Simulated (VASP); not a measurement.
# Co2Ge (P6_3/mmc) in VASP: notebook

Co2Ge is run at these levels: PBEsol; tasks: single point.

Program: VASP 6.6.1. These are calculated values, not measurements. Logs are shortened: lines on timing, memory, paths and dates and some standing lists are left out, and cuts for length are marked.

**1. The cell of the first run**

It takes space group P6_3/mmc (No. 194, hexagonal). Conventional cell: a = 3.826 Å, b = 3.826 Å, c = 4.739 Å, α = 90.00°, β = 90.00°, γ = 120.00°. Within 2.9 Å of Co (site symmetry -6m2) lie 5 Ge at 2.21 to 2.37 Å and 6 Co at 2.51 Å. Within 3.1 Å of Co (site symmetry -3m) lie 8 Co at 2.37 to 2.51 Å and 6 Ge at 2.51 Å. Ge (site symmetry -6m2) has 11 Co at 2.21 to 2.51 Å within 2.9 Å.

**2. Single point, PBEsol**

Input file INCAR:

```
ALGO = Fast ; EDIFF = 1E-6
ENCUT = 520 ; GGA = PS
ISIF = 2 ; ISMEAR = 0
LASPH = True ; LCHARG = False
LREAL = False ; LWAVE = False
NBANDS = 41 ; NELM = 100
PREC = Accurate ; SIGMA = 0.1
```

Input file KPOINTS:

```
k-points
0
Gamma
  12 12 8
```

Input file POSCAR:

```
Co2Ge
1.0
    3.8257622019      0.0000000000      0.0000000000
   -1.9128811010      3.3132072557      0.0000000000
    0.0000000000      0.0000000000      4.7386203142
Co Ge
4 2
Direct
    0.6666666667      0.3333333333      0.2500000000
    0.0000000000      0.0000000000      0.5000000000
    0.0000000000      0.0000000000      0.0000000000
    0.3333333333      0.6666666667      0.7500000000
    0.3333333333      0.6666666667      0.2500000000
    0.6666666667      0.3333333333      0.7500000000
```

Potentials or basis: VASP PAW PBE potentials, release 64 (Co, Ge_d).

Launch:

```sh
> cat potpaw_PBE.64/Co/POTCAR potpaw_PBE.64/Ge_d/POTCAR > POTCAR
> mpirun -np 1 vasp_std > vasp.out
```

OUTCAR:

```text
EDIFF = 1E-6
   ENCUT = 520
   GGA = PS
   ISIF = 2
   ISMEAR = 0
   LASPH = True
   LREAL = False
   NELM = 100
   PREC = Accurate

 ion  position               nearest neighbor table
   1  0.667  0.333  0.250-   5 2.21   5 2.21   5 2.21   6 2.37   6 2.37   2 2.51   3 2.51   2 2.51
                             3 2.51   2 2.51   3 2.51
   2  0.000  0.000  0.500-   3 2.37   3 2.37   4 2.51   5 2.51   6 2.51   1 2.51   1 2.51   6 2.51
                             4 2.51   5 2.51   1 2.51   6 2.51   4 2.51   5 2.51
   3  0.000  0.000  0.000-   2 2.37   2 2.37   4 2.51   5 2.51   6 2.51   1 2.51   1 2.51   6 2.51
                             4 2.51   5 2.51   1 2.51   6 2.51   4 2.51   5 2.51
   4  0.333  0.667  0.750-   6 2.21   6 2.21   6 2.21   5 2.37   5 2.37   2 2.51   3 2.51   3 2.51
                             2 2.51   3 2.51   2 2.51
   5  0.333  0.667  0.250-   1 2.21   1 2.21   1 2.21   4 2.37   4 2.37   3 2.51   2 2.51   3 2.51
                             2 2.51   3 2.51   2 2.51
   6  0.667  0.333  0.750-   4 2.21   4 2.21   4 2.21   1 2.37   1 2.37   3 2.51   2 2.51   2 2.51
                             3 2.51   2 2.51   3 2.51

  LATTYP: Found a hexagonal cell.
 ALAT       =     3.8257622019
 C/A-ratio  =     1.2386081685

  Lattice vectors:

 A1 = (   3.8257622019,   0.0000000000,   0.0000000000)
 A2 = (  -1.9128811010,   3.3132072557,   0.0000000000)
 A3 = (   0.0000000000,   0.0000000000,   4.7386203142)

Analysis of symmetry for initial positions (statically):
=====================================================================
 Subroutine PRICEL returns:
 Original cell was already a primitive cell.

 Routine SETGRP: Setting up the symmetry group for a
 hexagonal supercell.

 Subroutine GETGRP returns: Found 24 space group operations
 (whereof 12 operations were pure point group operations)
 out of a pool of 24 trial point group operations.

The static configuration has the point symmetry D_3d.
 The point group associated with its full space group is D_6h.

Analysis of symmetry for dynamics (positions and initial velocities):
=====================================================================
 Subroutine PRICEL returns:
 Original cell was already a primitive cell.

 Routine SETGRP: Setting up the symmetry group for a
 hexagonal supercell.

 Subroutine GETGRP returns: Found 24 space group operations
 (whereof 12 operations were pure point group operations)
 out of a pool of 24 trial point group operations.

The dynamic configuration has the point symmetry D_3d.
 The point group associated with its full space group is D_6h.

 Subroutine INISYM returns: Found 24 space group operations
 (whereof 12 operations are pure point group operations),
 and found     1 'primitive' translations

----------------------------------------------------------------------------------------

                                     Primitive cell

  volume of cell :      60.0646

  direct lattice vectors                    reciprocal lattice vectors
     3.825762202  0.000000000  0.000000000     0.261385823  0.150911175  0.000000000
    -1.912881101  3.313207256  0.000000000     0.000000000  0.301822350  0.000000000
     0.000000000  0.000000000  4.738620314     0.000000000  0.000000000  0.211031890

  length of vectors
     3.825762202  3.825762202  4.738620314     0.301822350  0.301822350  0.211031890

  position of ions in fractional coordinates (direct lattice)
     0.666666667  0.333333333  0.250000000
     0.000000000  0.000000000  0.500000000
     0.000000000  0.000000000  0.000000000
     0.333333333  0.666666667  0.750000000
     0.333333333  0.666666667  0.250000000
     0.666666667  0.333333333  0.750000000

  ion indices of the primitive-cell ions
   primitive index   ion index
                 1           1
                 2           2
                 3           3
                 4           4
                 5           5
                 6           6

----------------------------------------------------------------------------------------

 KPOINTS: k-points

Automatic generation of k-mesh.
 Grid dimensions read from file:
 generate k-points for:   12   12    8

 Generating k-lattice:

  Cartesian coordinates                     Fractional coordinates (reciprocal lattice)
     0.021782152  0.012575931  0.000000000     0.083333333 -0.000000000  0.000000000
     0.000000000  0.025151863  0.000000000     0.000000000  0.083333333  0.000000000
     0.000000000  0.000000000  0.026378986     0.000000000  0.000000000  0.125000000

  Length of vectors
     0.025151863  0.025151863  0.026378986

  Shift w.r.t. Gamma in fractional coordinates (k-lattice)
     0.000000000  0.000000000  0.000000000

 Subroutine IBZKPT returns following result:
 ===========================================

 Found     95 irreducible k-points:

 Following reciprocal coordinates:
            Coordinates               Weight
  0.000000  0.000000  0.000000      1.000000
  0.083333 -0.000000  0.000000      6.000000
  0.166667 -0.000000  0.000000      6.000000
  0.250000  0.000000  0.000000      6.000000
  0.333333 -0.000000  0.000000      6.000000
  0.416667 -0.000000  0.000000      6.000000
[... 16 lines left out ...]
  0.250000  0.000000  0.125000     12.000000
  0.333333 -0.000000  0.125000     12.000000
 [... further k-points ...]
   k-points           NKPTS =     95   k-points in BZ     NKDIM =     95   number of bands    NBANDS=     41
   number of dos      NEDOS =    301   number of ions     NIONS =      6
   total plane-waves  NPLWV =  28224
   dimension x,y,z NGX =    28 NGY =   28 NGZ =   36
   dimension x,y,z NGXF=    56 NGYF=   56 NGZF=   72
   ions per type =               4   2
   NGX,Y,Z   is equivalent  to a cutoff of  12.17, 12.17, 12.63 a.u.
   NGXF,Y,Z  is equivalent  to a cutoff of  24.33, 24.33, 25.26 a.u.
 SYSTEM =  unknown system
   PREC   = accura    normal or accurate (medium, high low for compatibility)
   ISTART =      0    job   : 0-new  1-cont  2-samecut
   ICHARG =      2    charge: 1-file 2-atom 10-const
   ISPIN  =      1    spin polarized calculation?
   LNONCOLLINEAR =      F non collinear calculations
   LSORBIT =      F    spin-orbit coupling
   LASPH  =      T    aspherical Exc in radial PAW
   ENCUT  =  520.0 eV  38.22 Ry    6.18 a.u.   7.11  7.11  8.81*2*pi/ulx,y,z
   NELM   =    100;   NELMIN=  2; NELMDL= -5     # of ELM steps
   EDIFF  = 0.1E-05   stopping-criterion for ELM
   LREAL  =      F    real-space projection
   EDIFFG = 0.1E-04   stopping-criterion for IOM
   NSW    =      0    number of steps for IOM
   IBRION =     -1    ionic relax: 0-MD 1-quasi-New 2-CG
   NFREE  =      0    steps in history (QN), initial steepest desc. (CG)
   ISIF   =      2    stress and relaxation
   ISYM   =      2    0-nonsym 1-usesym 2-fastsym
   POTIM  = 0.5000    time-step for ionic-motion
   TEBEG  =    0.0;   TEEND  =   0.0 temperature during run
   PSTRESS=    0.0 pullay stress
   NELECT =      64.0000    total number of electrons
   NUPDOWN=      -1.0000    fix difference up-down
   EMIN   =  10.00;   EMAX   =-10.00  energy-range for DOS
   EFERMI =   0.00;   METHOD = LEGACY
   ISMEAR =     0;   SIGMA  =   0.10  broadening in eV -4-tet -1-fermi 0-gaus
   EFERMI_NEDOS =   21; number of points for ismear=-14 and -15
   IALGO  =     68    algorithm
   IMIX   =      4    mixing-type and parameters
     AMIX     =   0.40;   BMIX     =  1.00
     AMIX_MAG =   1.60;   BMIX_MAG =  1.00
  volume/ion in A,a.u.               =      10.01        67.56
  Fermi-wavevector in a.u.,A,eV,Ry     =   1.672099  3.159809 38.040735  2.795915
  Thomas-Fermi vector in A             =   2.757306
   LORBIT       =      0    0 simple, 1 ext, 2 COOP (PROOUT), +10 PAW based schemes
   GGA     = PS    functional components
   LHFCALC =     F    Hartree Fock is set to
   AEXX    =    0.0000 exact exchange contribution
   IVDW    =     0    specifies the selected vdW correction
   LEPSILON=     F    determine dielectric tensor
   LRPA    =     F    only Hartree local field effects (RPA)
 non-spin polarized calculation
 RMM-DIIS sequential band-by-band and
 Gauss-broadening in eV      SIGMA  =   0.10
  energy-cutoff  :      520.00
  volume of cell :       60.06
 maximum number of plane-waves:      1644
   NGX = 15   NGY = 15   NGZ = 17

 number of electron      64.0000002 magnetization

 Free energy of the ion-electron system (eV)
  ---------------------------------------------------
  ext. energy  EPLUGINS =         0.00000000
  ---------------------------------------------------
  free energy    TOTEN  =       -41.28055425 eV

  energy without entropy =      -41.25337260  energy(sigma->0) =      -41.26696342

 E-fermi :  12.4547     XC(G=0): -14.3841

 val. band max:       12.4533338578   @ k =   0.4167  -0.0000   0.1250
 cond. band min:      12.4647529926   @ k =   0.4167   0.1667   0.3750
 fundamental gap:      0.0114191348
 Fermi energy:        12.4547122015

 k-point     1 :       0.0000    0.0000    0.0000
  band No.  band energies     occupation
      1     -12.0238      2.00000
      2     -12.0131      2.00000
      3     -11.9890      2.00000
      4     -11.9890      2.00000
      5     -11.9472      2.00000
      6     -11.9472      2.00000
[... 33 lines left out ...]
     40      18.1778      0.00000
     41      18.2376      0.00000

 k-point     2 :       0.0833   -0.0000    0.0000
  band No.  band energies     occupation
      1     -12.0234      2.00000
      2     -12.0126      2.00000
      3     -11.9894      2.00000
      4     -11.9881      2.00000
      5     -11.9483      2.00000
      6     -11.9477      2.00000
[... 33 lines left out ...]
     40      18.2236      0.00000
     41      18.5214      0.00000

 k-point     3 :       0.1667   -0.0000    0.0000
  band No.  band energies     occupation
      1     -12.0223      2.00000
      2     -12.0115      2.00000
      3     -11.9906      2.00000
      4     -11.9860      2.00000
      5     -11.9517      2.00000
      6     -11.9484      2.00000
[... 875 lines left out ...]
      2     -12.0093      2.00000
      3     -11.9904      2.00000
      4     -11.9829      2.00000
      5     -11.9546      2.00000
      6     -11.9495      2.00000
[... 33 lines left out ...]
     40      19.0800      0.00000
     41      20.8974      0.00000

 k-point    24 :       0.3333   -0.0000    0.1250
  band No.  band energies     occupation
      1     -12.0171      2.00000
      2     -12.0084      2.00000
      3     -11.9916      2.00000
      4     -11.9813      2.00000
      5     -11.9590      2.00000
      6     -11.9494      2.00000
[... 33 lines left out ...]
     40      19.1652      0.00000
     41      21.4803      0.00000

 [... further k-points ...]

------------------------ aborting loop because EDIFF is reached ----------------------------------------

  FORCE on cell =-STRESS in cart. coord.  units (eV):
  Direction    XX          YY          ZZ          XY          YZ          ZX
  --------------------------------------------------------------------------------------
  -------------------------------------------------------------------------------------
  Total       11.3441042     11.3441042     11.2302152     -0.0000000      0.0000000      0.0000000
  in kB      302.5953874    302.5953874    299.5574830     -0.0000000      0.0000000      0.0000000
  external PRESSURE =     301.5827526 kB  Pullay stress =       0.0000000 kB

 VOLUME and BASIS-vectors are now :
 -----------------------------------------------------------------------------
  energy-cutoff  :      520.00
  volume of cell :       60.06
      direct lattice vectors                 reciprocal lattice vectors
     3.825762202  0.000000000  0.000000000     0.261385823  0.150911175  0.000000000
    -1.912881101  3.313207256  0.000000000     0.000000000  0.301822350  0.000000000
     0.000000000  0.000000000  4.738620314     0.000000000  0.000000000  0.211031890

 POSITION                                       TOTAL-FORCE (eV/Angst)
 -----------------------------------------------------------------------------------
      1.91288      1.10440      1.18466        -0.000000      0.000000      0.000000
      0.00000      0.00000      2.36931        -0.000000     -0.000000      0.000000
      0.00000      0.00000      0.00000        -0.000000     -0.000000      0.000000
     -0.00000      2.20880      3.55397         0.000000     -0.000000      0.000000
     -0.00000      2.20880      1.18466         0.000000      0.000000      0.000000
      1.91288      1.10440      3.55397         0.000000     -0.000000      0.000000
 -----------------------------------------------------------------------------------
    total drift:                                0.000000      0.000000      0.000000

  FREE ENERGIE OF THE ION-ELECTRON SYSTEM (eV)
  ---------------------------------------------------
  free  energy   TOTEN  =       -41.2805542476 eV

  energy  without entropy=      -41.2533725976  energy(sigma->0) =      -41.26696342
```

Wall time 2.3 min (1 thread of Intel Xeon 6975P-C (Granite Rapids), shared host); peak memory 0.3 GiB.

Results:

- Free energy: -41.2806 eV
- Pressure: 30.2 GPa
- Band gap on the k mesh: zero (band 32 reaches 12.80 eV, above the bottom of band 33 at 12.06 eV)

Stress tensor (GPa, compression positive):
```
30.26  0.00  0.00
 0.00 30.26  0.00
 0.00  0.00 29.96
```

Levels at points of the mesh, in eV from the Fermi level:
| k point | band 30 | band 31 | band 32 | band 33 | band 34 | band 35 |
| --- | --- | --- | --- | --- | --- | --- |
| (0.00, 0.00, 0.00) | -0.12 | 0.34 | 0.34 | 1.23 | 3.57 | 3.86 |
| (0.50, 0.00, 0.00) | -0.54 | -0.53 | -0.37 | -0.21 | 0.26 | 0.42 |
| (0.00, 0.00, 0.50) | -0.35 | -0.35 | -0.35 | 2.84 | 2.84 | 4.65 |
| (0.50, 0.00, 0.50) | -0.89 | -0.45 | -0.45 | 0.03 | 0.03 | 2.08 |

Caveat: the PAW data sets were made with another functional, which shifts forces and pressure a little. Spin polarisation is off, so any magnetic state and its effect on volume and gap are missing.

(Part 1 of 2 ends here.)
